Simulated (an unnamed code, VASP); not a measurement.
# Cross-check of SnS between VASP and the unnamed code, part 2 of 2

Wanted: the spread between two codes on one cell, functional and k mesh. The cell is taken from a series of VASP runs on this material, whose earlier steps may have relaxed, scaled or displaced it; both programs get it as it stands.

VASP 6.6.1 and the unnamed code.

So far: The starting structure; the unnamed code: band structure, HSE06, spin-orbit coupling.

**3. VASP: band structure, HSE06, spin-orbit coupling**

Level of this step: HSE06, spin-orbit coupling; plane waves and PAW (Sn_d, S) (VASP).

The same cell, functional, mesh and smearing now go to VASP, with its own data sets and cutoff.

Lines of VASP's logs that name or quote its potential files are left out.

The run reads the wave functions of an earlier VASP run, which isn't shown here.

Contents of INCAR:

```
SYSTEM = SnS
PREC = Accurate
ENCUT = 350
EDIFF = 1E-06
NELM = 100
ISMEAR = 0
SIGMA = 0.03
LREAL = .FALSE.
ALGO = Normal
LHFCALC = .TRUE.
AEXX = 0.25
GGA = PE
HFSCREEN = 0.2
LASPH = .TRUE.
LNONCOLLINEAR = .TRUE.
MAGMOM = 0 0 0 0 0 0
NBANDS = 32
GGA_COMPAT = .FALSE.
LSORBIT = .TRUE.
PRECFOCK = Fast
LORBIT = 11
LWAVE = .FALSE.
LCHARG = .FALSE.
KPAR = 4
```

Contents of POSCAR:

```
SnS
1.0
    0.0000000000      2.9000000000      2.9000000000
    2.9000000000      0.0000000000      2.9000000000
    2.9000000000      2.9000000000      0.0000000000
Sn S
1 1
Direct
    0.5000000000      0.5000000000      0.5000000000
    0.0000000000      0.0000000000      0.0000000000
```

Contents of KPOINTS:

```
Automatic mesh
0
Gamma
4 4 4
0 0 0
```

Contents of KPOINTS_OPT:

```
Line mode
10
Line-mode
Reciprocal
  0.00000000   0.00000000   0.00000000 GAMMA
  0.50000000   0.00000000   0.50000000 X

  0.50000000   0.00000000   0.50000000 X
  0.50000000   0.25000000   0.75000000 W

  0.50000000   0.25000000   0.75000000 W
  0.37500000   0.37500000   0.75000000 K

  0.37500000   0.37500000   0.75000000 K
  0.00000000   0.00000000   0.00000000 GAMMA

  0.00000000   0.00000000   0.00000000 GAMMA
  0.50000000   0.50000000   0.50000000 L

  0.50000000   0.50000000   0.50000000 L
  0.62500000   0.25000000   0.62500000 U

  0.62500000   0.25000000   0.62500000 U
  0.50000000   0.25000000   0.75000000 W

  0.50000000   0.25000000   0.75000000 W
  0.50000000   0.50000000   0.50000000 L

  0.50000000   0.50000000   0.50000000 L
  0.37500000   0.37500000   0.75000000 K

  0.62500000   0.25000000   0.62500000 U
  0.50000000   0.00000000   0.50000000 X
```

PAW data sets: Sn_d and S (PBE family, release 64).

Launch:

```
$ mpirun -np 4 vasp_ncl
```

Numbers of over 12 decimals in the logs are rounded to 6 here.

The log of the run:

```text
[banner, memory and clock lines left out]
running    4 mpi-ranks, on    1 nodes
 distrk:  each k-point on    1 cores,    4 groups
 distr:  one band on    1 cores,    1 groups

 POSCAR found type information on POSCAR SnS
 POSCAR found :  2 types and       2 ions
 LDA part: xc-table for (Slater+PW92), standard interpolation
 found WAVECAR, reading the header
 POSCAR, INCAR and KPOINTS ok, starting setup
 FFT: planning ... GRIDC
 FFT: planning ... GRID_SOFT
 FFT: planning ... GRID
 reading WAVECAR
 the WAVECAR file was read successfully
 initial charge from wavefunction
 entering main loop
       N       E                     dE             d eps       ncg     rms          rms(c)
DAV:   1    -0.105129616211E+02   -0.10513E+02   -0.10202E+00   600   0.129E+01    0.177E+00
DAV:   2    -0.105157091857E+02   -0.27476E-02   -0.73024E-02   560   0.186E+00    0.117E+00
DAV:   3    -0.105108796202E+02    0.48296E-02   -0.11175E-02   680   0.999E-01    0.762E-01
DAV:   4    -0.105105279857E+02    0.35163E-03   -0.23848E-03   616   0.419E-01    0.468E-01
DAV:   5    -0.105103366974E+02    0.19129E-03   -0.18879E-04   648   0.167E-01    0.264E-01
DAV:   6    -0.105102424099E+02    0.94287E-04   -0.78964E-05   616   0.811E-02    0.137E-01
DAV:   7    -0.105102179376E+02    0.24472E-04   -0.24232E-05   608   0.358E-02    0.705E-02
DAV:   8    -0.105102095301E+02    0.84075E-05   -0.45879E-06   560   0.170E-02    0.381E-02
DAV:   9    -0.105102072816E+02    0.22485E-05   -0.18530E-06   544   0.109E-02    0.216E-02
DAV:  10    -0.105102066080E+02    0.67364E-06   -0.54765E-07   328   0.662E-03
   1 F= -.10510207E+02 E0= -.10510207E+02  d E =-.900494E-29  mag=     0.0000     0.0000     0.0000
 Start KPOINTS_OPT (optional k-point list driver)
k-point batch [1-8\100]
       N       E                     dE             ncg
DAV:   1     0.176656170830E+03   -0.11129E+04      576
DAV:   2    -0.118521285260E+04   -0.13619E+04      520
DAV:   3    -0.139004536527E+04   -0.20483E+03      576
DAV:   4    -0.140090830232E+04   -0.10863E+02      640
DAV:   5    -0.140120946743E+04   -0.30117E+00      680
DAV:   6    -0.140122021309E+04   -0.10746E-01      744
DAV:   7    -0.140122048540E+04   -0.27231E-03      728
DAV:   8    -0.140122048938E+04   -0.39819E-05      688
DAV:   9    -0.140122048945E+04   -0.63453E-07      480
[...]
k-point batch [97-100\100]
       N       E                     dE             ncg
DAV:   1     0.232943501120E+04   -0.22137E+04      304
DAV:   2     0.164992459529E+04   -0.67951E+03      256
DAV:   3     0.155755114889E+04   -0.92373E+02      312
DAV:   4     0.155335771902E+04   -0.41934E+01      328
DAV:   5     0.155324966032E+04   -0.10806E+00      376
DAV:   6     0.155324709965E+04   -0.25607E-02      384
DAV:   7     0.155324702455E+04   -0.75099E-04      384
DAV:   8     0.155324702349E+04   -0.10602E-05      336
DAV:   9     0.155324702347E+04   -0.22329E-07      224
```

From OUTCAR (step 3):

```text
ion  position               nearest neighbor table
   1  0.500  0.500  0.500-   2 2.90   2 2.90   2 2.90   2 2.90   2 2.90   2 2.90
   2  0.000  0.000  0.000-   1 2.90   1 2.90   1 2.90   1 2.90   1 2.90   1 2.90

  LATTYP: Found a face centered cubic cell.
 ALAT       =     5.8000000000

 Subroutine GETGRP returns: Found 48 space group operations
 (whereof 48 operations were pure point group operations)

The static configuration has the point symmetry O_h .

 Found      8 irreducible k-points:

   k-points           NKPTS =      8   k-points in BZ     NKDIM =     64   number of bands    NBANDS=     32

   dimension x,y,z NGX =    28 NGY =   28 NGZ =   28
   dimension x,y,z NGXF=    56 NGYF=   56 NGZF=   56

   ENCUT  =  350.0 eV  25.72 Ry    5.07 a.u.   6.26  6.26  6.26*2*pi/ulx,y,z

   NELECT =      20.0000    total number of electrons

 k-points in reciprocal lattice and weights: Automatic mesh
   0.00000000  0.00000000  0.00000000       0.016
   0.25000000  0.00000000  0.00000000       0.125
   0.50000000  0.00000000  0.00000000       0.062
   0.25000000  0.25000000  0.00000000       0.094
   0.50000000  0.25000000  0.00000000       0.375
  -0.25000000  0.25000000  0.00000000       0.188
   0.50000000  0.50000000  0.00000000       0.047
  -0.25000000  0.50000000  0.25000000       0.094

  exchange ACFDT corr.  =         0.00000000  see jH, gK, PRB 81, 115126

 average (electrostatic) potential at core
       1 -94.6740       2 -81.7377

 E-fermi :   6.8442

 k-point     1 :       0.0000    0.0000    0.0000
  band No.  band energies     occupation
    ...
     16       3.1733      1.00000
     17       3.3481      1.00000
     18       3.3481      1.00000
     19       3.3481      1.00000
     20       3.3481      1.00000
     21      11.4762      0.00000
     22      11.4762      0.00000
     23      12.2633      0.00000
     24      12.2633      0.00000
     25      12.2633      0.00000
    ...

 k-point     2 :       0.2500    0.0000    0.0000
  band No.  band energies     occupation
    ...
     16       3.3253      1.00000
     17       3.4172      1.00000
     18       3.4172      1.00000
     19       5.2148      1.00000
     20       5.2148      1.00000
     21       9.0323      0.00000
     22       9.0323      0.00000
     23       9.5355      0.00000
     24       9.5355      0.00000
     25       9.8030      0.00000
    ...

 k-point     3 :       0.5000    0.0000    0.0000
  band No.  band energies     occupation
    ...
     16       3.4792      1.00000
     17       3.5336      1.00000
     18       3.5336      1.00000
     19       6.6117      1.00000
     20       6.6117      1.00000
     21       7.1877      0.00000
     22       7.1877      0.00000
     23       8.0977      0.00000
     24       8.0977      0.00000
     25       8.4620      0.00000
    ...

  energy-cutoff  :      350.00
  volume of cell :       48.78
      direct lattice vectors                 reciprocal lattice vectors
     0.000000000  2.900000000  2.900000000    -0.172413793  0.172413793  0.172413793
     2.900000000  0.000000000  2.900000000     0.172413793 -0.172413793  0.172413793
     2.900000000  2.900000000  0.000000000     0.172413793  0.172413793 -0.172413793

 POSITION                                       TOTAL-FORCE (eV/Angst)
 -----------------------------------------------------------------------------------
      2.90000      2.90000      2.90000         0.000000      0.000000      0.000000
      0.00000      0.00000      0.00000         0.000000      0.000000      0.000000
 -----------------------------------------------------------------------------------
    total drift:                               -0.000001     -0.000002     -0.000001

  FREE ENERGIE OF THE ION-ELECTRON SYSTEM (eV)
  ---------------------------------------------------
  free  energy   TOTEN  =       -10.5102066080 eV

  energy  without entropy=      -10.5102066080  energy(sigma->0) =      -10.51020661

 Spin-Orbit-Coupling matrix elements
 Ion:    1  E_soc:     -0.0785152
 Ion:    2  E_soc:     -0.0022651

 total charge
# of ion       s       p       d       tot
------------------------------------------
    1        1.417   0.633   9.999  12.049
    2        1.368   2.294   0.000   3.662
--------------------------------------------------
tot          2.785   2.927   9.999  15.711

 magnetization (x)
# of ion       s       p       d       tot
------------------------------------------
    1        0.000   0.000  -0.000  -0.000
    2       -0.000  -0.000   0.000  -0.000
--------------------------------------------------
tot         -0.000   0.000  -0.000  -0.000

 magnetization (y)
# of ion       s       p       d       tot
------------------------------------------
    1        0.000   0.000   0.000   0.000
    2        0.000   0.000   0.000   0.000
--------------------------------------------------
tot          0.000   0.000   0.000   0.000

 magnetization (z)
# of ion       s       p       d       tot
------------------------------------------
    1       -0.000   0.000  -0.000  -0.000
    2        0.000   0.000   0.000   0.000
--------------------------------------------------
tot         -0.000   0.000  -0.000  -0.000

[... 3 further parts left out ...]
```

**4. Comparison**

Known differences besides the potentials themselves: spin-orbit coupling enters by fully relativistic files in the unnamed code and inside the spheres in VASP; exact exchange at q = 0 is treated differently, which shows on coarse meshes; VASP keeps PBE cores, the unnamed code makes them for the functional; the cutoff is 420 eV in the unnamed code and 350 eV in VASP; VASP takes a coarser grid for exact exchange (PRECFOCK = Fast). Total energies have different zeros and are not compared.

The two programs side by side:

| quantity | unnamed code | VASP | difference |
| --- | --- | --- | --- |
| gap over the path points (eV) | 0.171 | 0.162 | +0.010 |

Levels at points of the path, from each program's valence-band top (eV; 8 filled, then empty):

```csv
k (reciprocal lattice),unnamed code,VASP
0.000 0.000 0.000,-5.52 -5.52 -3.53 -3.53 -3.35 -3.35 -3.35 -3.35 4.74 4.74 5.57 5.57 5.57 5.57,-5.53 -5.53 -3.53 -3.53 -3.36 -3.36 -3.36 -3.36 4.77 4.77 5.56 5.56 5.56 5.56
0.500 0.000 0.500,-7.00 -7.00 -6.68 -6.68 -5.00 -5.00 -4.85 -4.85 3.12 3.12 5.66 5.66 6.13 6.13,-7.00 -7.00 -6.69 -6.69 -5.00 -5.00 -4.86 -4.86 3.11 3.11 5.68 5.68 6.12 6.12
0.500 0.222 0.722,-7.99 -7.99 -6.29 -6.29 -5.93 -5.93 -1.73 -1.73 2.05 2.05 4.53 4.53 5.00 5.00,-7.99 -7.99 -6.29 -6.29 -5.94 -5.94 -1.74 -1.74 2.05 2.05 4.52 4.52 5.00 5.00
0.403 0.347 0.750,-8.17 -8.17 -6.50 -6.50 -4.68 -4.68 -2.90 -2.90 3.08 3.08 4.08 4.08 5.34 5.34,-8.18 -8.18 -6.51 -6.51 -4.69 -4.69 -2.90 -2.90 3.08 3.08 4.07 4.07 5.34 5.34
0.125 0.125 0.250,-7.23 -7.23 -3.96 -3.96 -3.14 -3.14 -1.66 -1.66 2.50 2.50 3.08 3.08 4.31 4.31,-7.24 -7.24 -3.96 -3.96 -3.15 -3.15 -1.66 -1.66 2.50 2.50 3.08 3.08 4.31 4.31
0.278 0.278 0.278,-8.18 -8.18 -3.35 -3.35 -3.27 -3.27 -1.27 -1.27 2.02 2.02 2.55 2.55 2.84 2.84,-8.18 -8.18 -3.36 -3.36 -3.27 -3.27 -1.28 -1.28 2.03 2.03 2.55 2.55 2.83 2.83
0.556 0.389 0.556,-9.23 -9.23 -4.61 -4.61 -3.62 -3.62 -1.41 -1.41 1.33 1.33 2.32 2.32 3.78 3.78,-9.23 -9.23 -4.62 -4.62 -3.63 -3.63 -1.42 -1.42 1.33 1.33 2.32 2.32 3.77 3.77
0.583 0.250 0.667,-8.15 -8.15 -6.48 -6.48 -4.92 -4.92 -2.64 -2.64 2.87 2.87 4.13 4.13 5.30 5.30,-8.16 -8.16 -6.48 -6.48 -4.93 -4.93 -2.65 -2.65 2.87 2.87 4.13 4.13 5.30 5.30
0.500 0.306 0.694,-8.36 -8.36 -5.88 -5.88 -5.58 -5.58 -1.57 -1.57 1.72 1.72 4.53 4.53 4.76 4.76,-8.36 -8.36 -5.89 -5.89 -5.59 -5.59 -1.58 -1.58 1.72 1.72 4.53 4.53 4.75 4.75
0.500 0.472 0.528,-9.52 -9.52 -3.37 -3.37 -3.23 -3.23 0.00 0.00 0.17 0.17 1.58 1.58 2.07 2.07,-9.53 -9.53 -3.37 -3.37 -3.24 -3.24 0.00 0.00 0.16 0.16 1.58 1.58 2.06 2.06
```

Among the levels compared at these points, filled levels agree within 10 meV and empty ones within 28 meV.

**5. What came out**

```json
{"difference in gap over the path points (band structure, HSE06, spin-orbit coupling)": "0.0098 eV"}
```

The difference in gap over the path points is 0.0098 eV (band structure, HSE06, spin-orbit coupling), within the 0.08 eV picked in this series as the mark of a large difference. How closely two codes agree says nothing of how well the functional describes the real material.

[Lines on the potential files, build, host, timing and source positions are cut from VASP's logs without a mark.]

[Logs are printed without paths, hosts, clocks, repeated set-up lines and the standing remarks that a program may print on its own settings, such as how far it seeks lower states.]

[Hosts, paths, dates, database ids (printed as entryN), source tags and the programs' standing remarks are cut or masked in the printed files.]
